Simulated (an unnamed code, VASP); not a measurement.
# Rb3BiO3 (P2_13) in two plane-wave programs, part 2 of 3

Wanted: the spread between two codes on one cell, functional and k mesh. Of the first pair: The structure shown is the start of the unnamed-code relaxation below; VASP solves that cell, so the two are compared at the walk's first step.

VASP 6.6.1 and the unnamed code.

So far: Starting point; the unnamed code: relaxation, PBEsol.

### 3. VASP: single point, PBEsol, start cell, pair 1

Level of this step: PBEsol; plane waves and PAW (Rb_sv, Bi_d, O) (VASP).

The same cell, functional, mesh and smearing now go to VASP, with its own data sets.

Lines of VASP's logs that name or quote its potential files are left out.

File INCAR:

```
SYSTEM = Rb3BiO3
PREC = Accurate
ENCUT = 520
EDIFF = 1E-06
NELM = 120
ISMEAR = -1
SIGMA = 0.01
LREAL = .FALSE.
ALGO = Normal
GGA = PS
NBANDS = 140
LORBIT = 11
LWAVE = .FALSE.
LCHARG = .FALSE.
ISIF = 2
LASPH = .TRUE.
GGA_COMPAT = .FALSE.
EFERMI = MIDGAP
KPAR = 4
```

File POSCAR:

```
Rb3BiO3
1.0
    8.7889410000      0.0000000000      0.0000000000
    0.0000000000      8.7889410000      0.0000000000
    0.0000000000      0.0000000000      8.7889410000
Rb Bi O
12 4 12
Direct
    0.2865403807      0.2865403807      0.2865403807
    0.2134596193      0.7134596193      0.7865403807
    0.7865403807      0.2134596193      0.7134596193
    0.7134596193      0.7865403807      0.2134596193
    0.7085652583      0.2085652584      0.2914347417
    0.7914347417      0.7914347417      0.7914347417
    0.9751710416      0.5248289584      0.4751710416
    0.5248289584      0.4751710416      0.9751710416
    0.4751710416      0.9751710416      0.5248289584
    0.0248289584      0.0248289584      0.0248289584
    0.2085652584      0.2914347417      0.7085652583
    0.2914347417      0.7085652583      0.2085652584
    0.4833262335      0.0166737665      0.9833262335
    0.0166737665      0.9833262335      0.4833262335
    0.9833262335      0.4833262335      0.0166737665
    0.5166737665      0.5166737665      0.5166737665
    0.4393312004      0.0045979942      0.2150111145
    0.9393312004      0.4954020058      0.7849888855
    0.5606687996      0.5045979942      0.2849888855
    0.4954020058      0.7849888855      0.9393312004
    0.0045979942      0.2150111145      0.4393312004
    0.2150111145      0.4393312004      0.0045979942
    0.5045979942      0.2849888855      0.5606687996
    0.9954020058      0.7150111145      0.0606687996
    0.7150111145      0.0606687996      0.9954020058
    0.0606687996      0.9954020058      0.7150111145
    0.2849888855      0.5606687996      0.5045979942
    0.7849888855      0.9393312004      0.4954020058
```

File KPOINTS:

```
Automatic mesh
0
Gamma
3 3 3
0 0 0
```

The projector-augmented-wave data sets are Rb_sv, Bi_d and O (PBE family, release 64).

Started as:

```
> mpirun -np 4 vasp_std
```

Numbers of over 12 decimals in the logs are rounded to 6 here.

Log:

```text
[banner, memory and clock lines left out]
running    4 mpi-ranks, on    1 nodes
 distrk:  each k-point on    1 cores,    4 groups
 distr:  one band on    1 cores,    1 groups

 POSCAR found type information on POSCAR RbBiO
 POSCAR found :  3 types and      28 ions
|                                                                             |
|               ----> ADVICE to this user running VASP <----                  |
|                                                                             |
|     You have a (more or less) 'large supercell' and for larger cells it     |
|     might be more efficient to use real-space projection operators.         |
|     Therefore, try LREAL= Auto in the INCAR file.                           |
|     Mind: For very accurate calculation, you might also keep the            |
|     reciprocal projection scheme (i.e. LREAL=.FALSE.).                      |
|                                                                             |

|                                                                             |
|               ----> ADVICE to this user running VASP <----                  |
|                                                                             |
|     You enforced a specific xc type in the INCAR file but a different       |
|     [... a line on the potential file left out ...]
|     I HOPE YOU KNOW WHAT YOU ARE DOING!                                     |
|                                                                             |

 LDA part: xc-table for (Slater+PW92), standard interpolation
 POSCAR, INCAR and KPOINTS ok, starting setup
 FFT: planning ... GRIDC
 FFT: planning ... GRID_SOFT
 FFT: planning ... GRID
 WAVECAR not read
 entering main loop
       N       E                     dE             d eps       ncg     rms          rms(c)
DAV:   1     0.236794324043E+04    0.23679E+04   -0.11609E+05  1120   0.168E+03
DAV:   2     0.190045957290E+03   -0.21779E+04   -0.20883E+04  1280   0.423E+02
DAV:   3    -0.142395062327E+03   -0.33244E+03   -0.32813E+03  1396   0.183E+02
DAV:   4    -0.163296541185E+03   -0.20901E+02   -0.20773E+02  1472   0.459E+01
DAV:   5    -0.164830425619E+03   -0.15339E+01   -0.15326E+01  1992   0.103E+01    0.311E+01
DAV:   6    -0.130714914117E+03    0.34116E+02   -0.18057E+02  1584   0.607E+01    0.175E+01
DAV:   7    -0.130961832371E+03   -0.24692E+00   -0.26230E+01  1280   0.134E+01    0.999E+00
DAV:   8    -0.130357634772E+03    0.60420E+00   -0.72835E+00  1560   0.770E+00    0.349E+00
DAV:   9    -0.130053280870E+03    0.30435E+00   -0.16334E+00  1576   0.392E+00    0.826E-01
DAV:  10    -0.130086304356E+03   -0.33023E-01   -0.20374E-01  1392   0.124E+00    0.684E-01
DAV:  11    -0.130079982453E+03    0.63219E-02   -0.88483E-02  1688   0.855E-01    0.184E-01
DAV:  12    -0.130080124482E+03   -0.14203E-03   -0.11209E-02  1664   0.325E-01    0.681E-02
DAV:  13    -0.130080270631E+03   -0.14615E-03   -0.13347E-03  1480   0.109E-01    0.281E-02
DAV:  14    -0.130080275750E+03   -0.51186E-05   -0.22211E-04  1624   0.528E-02    0.207E-02
DAV:  15    -0.130080276008E+03   -0.25845E-06   -0.45258E-05  1416   0.212E-02    0.520E-03
DAV:  16    -0.130080275515E+03    0.49287E-06   -0.41884E-06   976   0.699E-03
   1 F= -.13008028E+03 E0= -.13008028E+03  d E =0.000000E+00
```

Parts of OUTCAR (step 3):

```text
ion  position               nearest neighbor table
   1  0.287  0.287  0.287-  17 2.89  21 2.89  22 2.89  19 3.08  23 3.08  27 3.08  16 3.50  12 3.77
                             5 3.77  11 3.77   7 3.82   8 3.82   9 3.82  14 3.96  15 3.96  13 3.96
   2  0.213  0.713  0.787-  20 2.89  26 2.89  27 2.89  24 3.08  18 3.08  22 3.08  15 3.50  11 3.77
                             6 3.77  12 3.77   7 3.82   8 3.82  10 3.82  14 3.96  13 3.96  16 3.96
   3  0.787  0.213  0.713-  18 2.89  23 2.89  25 2.89  21 3.08  26 3.08  28 3.08  14 3.50   5 3.77
                             6 3.77  11 3.77  10 3.82   7 3.82   9 3.82  13 3.96  15 3.96  16 3.96
   4  0.713  0.787  0.213-  19 2.89  24 2.89  28 2.89  17 3.08  25 3.08  20 3.08  13 3.50  12 3.77
                             6 3.77   5 3.77  10 3.82   8 3.82   9 3.82  14 3.96  15 3.96  16 3.96
   5  0.709  0.209  0.291-  19 2.91  21 2.91  25 2.91  23 3.04  17 3.04  28 3.04   9 3.55  16 3.75
                            13 3.75  14 3.75   1 3.77   3 3.77   4 3.77   7 3.98   8 3.98  10 3.98
   6  0.791  0.791  0.791-  18 2.91  20 2.91  28 2.91  24 3.04  26 3.04  25 3.04  10 3.55  13 3.75
                            14 3.75  15 3.75   3 3.77   4 3.77   2 3.77   8 3.98   9 3.98   7 3.98
   7  0.975  0.525  0.475-  18 2.75  21 2.75  27 2.75  11 3.55   2 3.82   3 3.82   1 3.82   5 3.98
                            12 3.98   6 3.98   4 3.98  14 4.05  15 4.05  16 4.05  16 4.77  15 4.77
   8  0.525  0.475  0.975-  19 2.75  20 2.75  22 2.75  12 3.55   2 3.82   4 3.82   1 3.82  11 3.98
                             5 3.98   6 3.98   3 3.98  13 4.05  15 4.05  16 4.05  13 4.77  16 4.77
   9  0.475  0.975  0.525-  17 2.75  23 2.75  28 2.75   5 3.55   3 3.82   4 3.82   1 3.82  12 3.98
                            11 3.98   6 3.98   2 3.98  13 4.05  14 4.05  16 4.05  14 4.77  16 4.77
  10  0.025  0.025  0.025-  24 2.75  25 2.75  26 2.75   6 3.55   3 3.82   4 3.82   2 3.82   5 3.98
                            11 3.98  12 3.98   1 3.98  13 4.05  14 4.05  15 4.05  14 4.77  15 4.77
  11  0.209  0.291  0.709-  23 2.91  22 2.91  26 2.91  27 3.04  21 3.04  18 3.04   7 3.55  16 3.75
                            14 3.75  15 3.75   1 3.77   2 3.77   3 3.77   8 3.98   9 3.98  10 3.98
  12  0.291  0.709  0.209-  27 2.91  17 2.91  24 2.91  19 3.04  22 3.04  20 3.04   8 3.55  16 3.75
                            15 3.75  13 3.75   1 3.77   4 3.77   2 3.77   9 3.98   7 3.98  10 3.98
  13  0.483  0.017  0.983-  17 2.08  20 2.08  25 2.08   4 3.50   6 3.75   5 3.75  12 3.75   2 3.96
                             3 3.96   1 3.96   9 4.05  10 4.05   8 4.05  11 4.18  10 4.77   9 4.77
  14  0.017  0.983  0.483-  21 2.08  26 2.08  28 2.08   3 3.50   6 3.75  11 3.75   5 3.75   2 3.96
                             1 3.96   4 3.96   9 4.05  10 4.05   7 4.05  12 4.18   7 4.77  10 4.77
  15  0.983  0.483  0.017-  18 2.08  22 2.08  24 2.08   2 3.50   6 3.75  12 3.75  11 3.75   1 3.96
                             3 3.96   4 3.96  10 4.05   7 4.05   8 4.05   5 4.18   8 4.77  10 4.77
  16  0.517  0.517  0.517-  19 2.08  23 2.08  27 2.08   1 3.50   5 3.75  11 3.75  12 3.75   2 3.96
                             3 3.96   4 3.96   9 4.05   7 4.05   8 4.05   6 4.18   8 4.77   9 4.77
  17  0.439  0.005  0.215-  13 2.08   9 2.75   1 2.89  12 2.91   5 3.04   4 3.08
  18  0.939  0.495  0.785-  15 2.08   7 2.75   3 2.89   6 2.91  11 3.04   2 3.08
  19  0.561  0.505  0.285-  16 2.08   8 2.75   4 2.89   5 2.91  12 3.04   1 3.08
  20  0.495  0.785  0.939-  13 2.08   8 2.75   2 2.89   6 2.91  12 3.04   4 3.08
  21  0.005  0.215  0.439-  14 2.08   7 2.75   1 2.89   5 2.91  11 3.04   3 3.08
  22  0.215  0.439  0.005-  15 2.08   8 2.75   1 2.89  11 2.91  12 3.04   2 3.08
  23  0.505  0.285  0.561-  16 2.08   9 2.75   3 2.89  11 2.91   5 3.04   1 3.08
  24  0.995  0.715  0.061-  15 2.08  10 2.75   4 2.89  12 2.91   6 3.04   2 3.08
  25  0.715  0.061  0.995-  13 2.08  10 2.75   3 2.89   5 2.91   6 3.04   4 3.08
  26  0.061  0.995  0.715-  14 2.08  10 2.75   2 2.89  11 2.91   6 3.04   3 3.08
  27  0.285  0.561  0.505-  16 2.08   7 2.75   2 2.89  12 2.91  11 3.04   1 3.08
  28  0.785  0.939  0.495-  14 2.08   9 2.75   4 2.89   6 2.91   5 3.04   3 3.08

  LATTYP: Found a simple cubic cell.
 ALAT       =     8.7889410000

 Subroutine GETGRP returns: Found 12 space group operations
 (whereof  3 operations were pure point group operations)

The static configuration has the point symmetry C_3 .
 The point group associated with its full space group is T   .

 Found      4 irreducible k-points:

   k-points           NKPTS =      4   k-points in BZ     NKDIM =      4   number of bands    NBANDS=    140

   dimension x,y,z NGX =    70 NGY =   70 NGZ =   70
   dimension x,y,z NGXF=   140 NGYF=  140 NGZF=  140

   ENCUT  =  520.0 eV  38.22 Ry    6.18 a.u.  16.34 16.34 16.34*2*pi/ulx,y,z

   NELECT =     240.0000    total number of electrons

 k-points in reciprocal lattice and weights: Automatic mesh
   0.00000000  0.00000000  0.00000000       0.037
   0.33333333  0.00000000  0.00000000       0.222
   0.33333333  0.33333333  0.00000000       0.444
   0.33333333  0.33333333  0.33333333       0.296

 average (electrostatic) potential at core
       1 -36.3211       2 -36.3211       3 -36.3211       4 -36.3211       5 -36.2838
       6 -36.2838       7 -37.0468       8 -37.0468       9 -37.0468      10 -37.0468
      11 -36.2838      12 -36.2838      13-108.2021      14-108.2021      15-108.2021
      16-108.2021      17 -71.8917      18 -71.8917      19 -71.8917      20 -71.8917
      21 -71.8917      22 -71.8917      23 -71.8917      24 -71.8917      25 -71.8917
      26 -71.8917      27 -71.8917      28 -71.8917

 E-fermi :   2.4969

 k-point     1 :       0.0000    0.0000    0.0000
  band No.  band energies     occupation
    ...
    116       0.6027      2.00000
    117       0.7060      2.00000
    118       0.7421      2.00000
    119       0.7421      2.00000
    120       0.7421      2.00000
    121       4.6499      0.00000
    122       4.6499      0.00000
    123       4.6499      0.00000
    124       4.9127      0.00000
    125       4.9127      0.00000
    ...

 k-point     2 :       0.3333    0.0000    0.0000
  band No.  band energies     occupation
    ...
    116       0.6120      2.00000
    117       0.7867      2.00000
    118       0.8007      2.00000
    119       0.8199      2.00000
    120       0.8264      2.00000
    121       4.3921      0.00000
    122       4.4232      0.00000
    123       4.5564      0.00000
    124       4.5877      0.00000
    125       4.7712      0.00000
    ...

 k-point     3 :       0.3333    0.3333    0.0000
  band No.  band energies     occupation
    ...
    116       0.6096      2.00000
    117       0.8191      2.00000
    118       0.8310      2.00000
    119       0.8456      2.00000
    120       0.8666      2.00000
    121       4.2120      0.00000
    122       4.2816      0.00000
    123       4.4078      0.00000
    124       4.4377      0.00000
    125       4.8303      0.00000
    ...

  Total       -2.8048768     -2.8048768     -2.8048768      0.0000000      0.0000000      0.0000000
  in kB       -6.6193404     -6.6193404     -6.6193404      0.0000000      0.0000000      0.0000000
  external PRESSURE =      -6.6193404 kB  Pullay stress =       0.0000000 kB

  energy-cutoff  :      520.00
  volume of cell :      678.91
      direct lattice vectors                 reciprocal lattice vectors
     8.788941000  0.000000000  0.000000000     0.113779351  0.000000000  0.000000000
     0.000000000  8.788941000  0.000000000     0.000000000  0.113779351  0.000000000
     0.000000000  0.000000000  8.788941000     0.000000000  0.000000000  0.113779351

 POSITION                                       TOTAL-FORCE (eV/Angst)
 -----------------------------------------------------------------------------------
      2.51839      2.51839      2.51839         0.000248      0.000248      0.000248
      1.87608      6.27055      6.91286        -0.000248     -0.000248      0.000248
      6.91286      1.87608      6.27055         0.000248     -0.000248     -0.000248
      6.27055      6.91286      1.87608        -0.000248      0.000248     -0.000248
      6.22754      1.83307      2.56140        -0.001052     -0.001052      0.001052
      6.95587      6.95587      6.95587         0.001052      0.001052      0.001052
      8.57072      4.61269      4.17625         0.060175     -0.060175      0.060175
      4.61269      4.17625      8.57072        -0.060175      0.060175      0.060175
      4.17625      8.57072      4.61269         0.060175      0.060175     -0.060175
      0.21822      0.21822      0.21822        -0.060175     -0.060175     -0.060175
      1.83307      2.56140      6.22754        -0.001052      0.001052     -0.001052
      2.56140      6.22754      1.83307         0.001052     -0.001052     -0.001052
      4.24793      0.14654      8.64240         0.147113     -0.147113      0.147113
      0.14654      8.64240      4.24793        -0.147113      0.147113      0.147113
      8.64240      4.24793      0.14654         0.147113      0.147113     -0.147113
      4.54102      4.54102      4.54102        -0.147113     -0.147113     -0.147113
      3.86126      0.04041      1.88972        -0.008811      0.016613     -0.050869
      8.25573      4.35406      6.89922        -0.008811     -0.016613      0.050869
      4.92769      4.43488      2.50475         0.008811      0.016613      0.050869
      4.35406      6.89922      8.25573        -0.016613      0.050869     -0.008811
      0.04041      1.88972      3.86126         0.016613     -0.050869     -0.008811
      1.88972      3.86126      0.04041        -0.050869     -0.008811      0.016613
      4.43488      2.50475      4.92769         0.016613      0.050869      0.008811
      8.74853      6.28419      0.53321        -0.016613     -0.050869      0.008811
      6.28419      0.53321      8.74853        -0.050869      0.008811     -0.016613
      0.53321      8.74853      6.28419         0.008811     -0.016613     -0.050869
      2.50475      4.92769      4.43488         0.050869      0.008811      0.016613
      6.89922      8.25573      4.35406         0.050869     -0.008811     -0.016613
 -----------------------------------------------------------------------------------
    total drift:                               -0.000001     -0.000001     -0.000000

  FREE ENERGIE OF THE ION-ELECTRON SYSTEM (eV)
  ---------------------------------------------------
  free  energy   TOTEN  =      -130.0802755154 eV

  energy  without entropy=     -130.0802755154  energy(sigma->0) =     -130.08027552

 total charge
# of ion       s       p       d       tot
------------------------------------------
    1        1.944   5.344   0.039   7.327
    2        1.944   5.344   0.039   7.327
    3        1.944   5.344   0.039   7.327
    4        1.944   5.344   0.039   7.327
    5        1.944   5.344   0.038   7.326
    6        1.944   5.344   0.038   7.326
    7        1.941   5.340   0.039   7.320
    8        1.941   5.340   0.039   7.320
    9        1.941   5.340   0.039   7.320
   10        1.941   5.340   0.039   7.320
   11        1.944   5.344   0.038   7.326
   12        1.944   5.344   0.038   7.326
   13        1.473   1.315  10.058  12.845
   14        1.473   1.315  10.058  12.845
   15        1.473   1.315  10.058  12.845
   16        1.473   1.315  10.058  12.845
   17        1.566   3.350   0.000   4.916
   18        1.566   3.350   0.000   4.916
   19        1.566   3.350   0.000   4.916
   20        1.566   3.350   0.000   4.916
   21        1.566   3.350   0.000   4.916
   22        1.566   3.350   0.000   4.916
   23        1.566   3.350   0.000   4.916
   24        1.566   3.350   0.000   4.916
   25        1.566   3.350   0.000   4.916
   26        1.566   3.350   0.000   4.916
   27        1.566   3.350   0.000   4.916
   28        1.566   3.350   0.000   4.916
--------------------------------------------------
tot         47.998 109.571  40.697 198.266

[... 1 further part left out ...]
```

The run ends at a pressure of -0.66 GPa, with forces up to 0.25 eV/Å.

### 4. Side by side

Known differences besides the potentials themselves: the cutoff is 420 eV in the unnamed code and 520 eV in VASP; the unnamed code makes its cores anew for this functional, VASP keeps those of its PBE data sets. Total energies have different zeros and are not compared.

Forces on 7 of the 28 atoms, those with the largest forces and the largest differences (eV/Å; atoms numbered as in POSCAR):

| atom | unnamed code x, y, z | VASP x, y, z |
| --- | --- | --- |
| Rb7 | 0.070, -0.070, 0.070 | 0.060, -0.060, 0.060 |
| Rb8 | -0.070, 0.070, 0.070 | -0.060, 0.060, 0.060 |
| Rb9 | 0.070, 0.070, -0.070 | 0.060, 0.060, -0.060 |
| Bi13 | 0.205, -0.205, 0.205 | 0.147, -0.147, 0.147 |
| Bi14 | -0.205, 0.205, 0.205 | -0.147, 0.147, 0.147 |
| Bi15 | 0.205, 0.205, -0.205 | 0.147, 0.147, -0.147 |
| Bi16 | -0.205, -0.205, -0.205 | -0.147, -0.147, -0.147 |

The forces differ by 29 meV/Å r.m.s., which is 46.4 % of the r.m.s. force of 0.063 eV/Å (both taken over all components).

### 5. The unnamed code: relaxation, PBEsol

This run makes the geometry at which the two programs are then compared. The cell compared in this pair holds 669.90 Å³, against 678.91 Å³ for the pair before.

The structure compared here is the end of the unnamed-code relaxation.

This is the run of step 2 again, met here at its other cell.

(Part 2 of 3 ends here.)

[Lines on the potential files, build, host, timing and source positions are cut from VASP's logs without a mark.]

[Logs are printed without paths, hosts, clocks, repeated set-up lines and the standing remarks that a program may print on its own settings, such as how far it seeks lower states.]

[Hosts, paths, dates, database ids (printed as entryN), source tags and the programs' standing remarks are cut or masked in the printed files.]

[VASP runs that did not converge can be left out without a line of their own.]
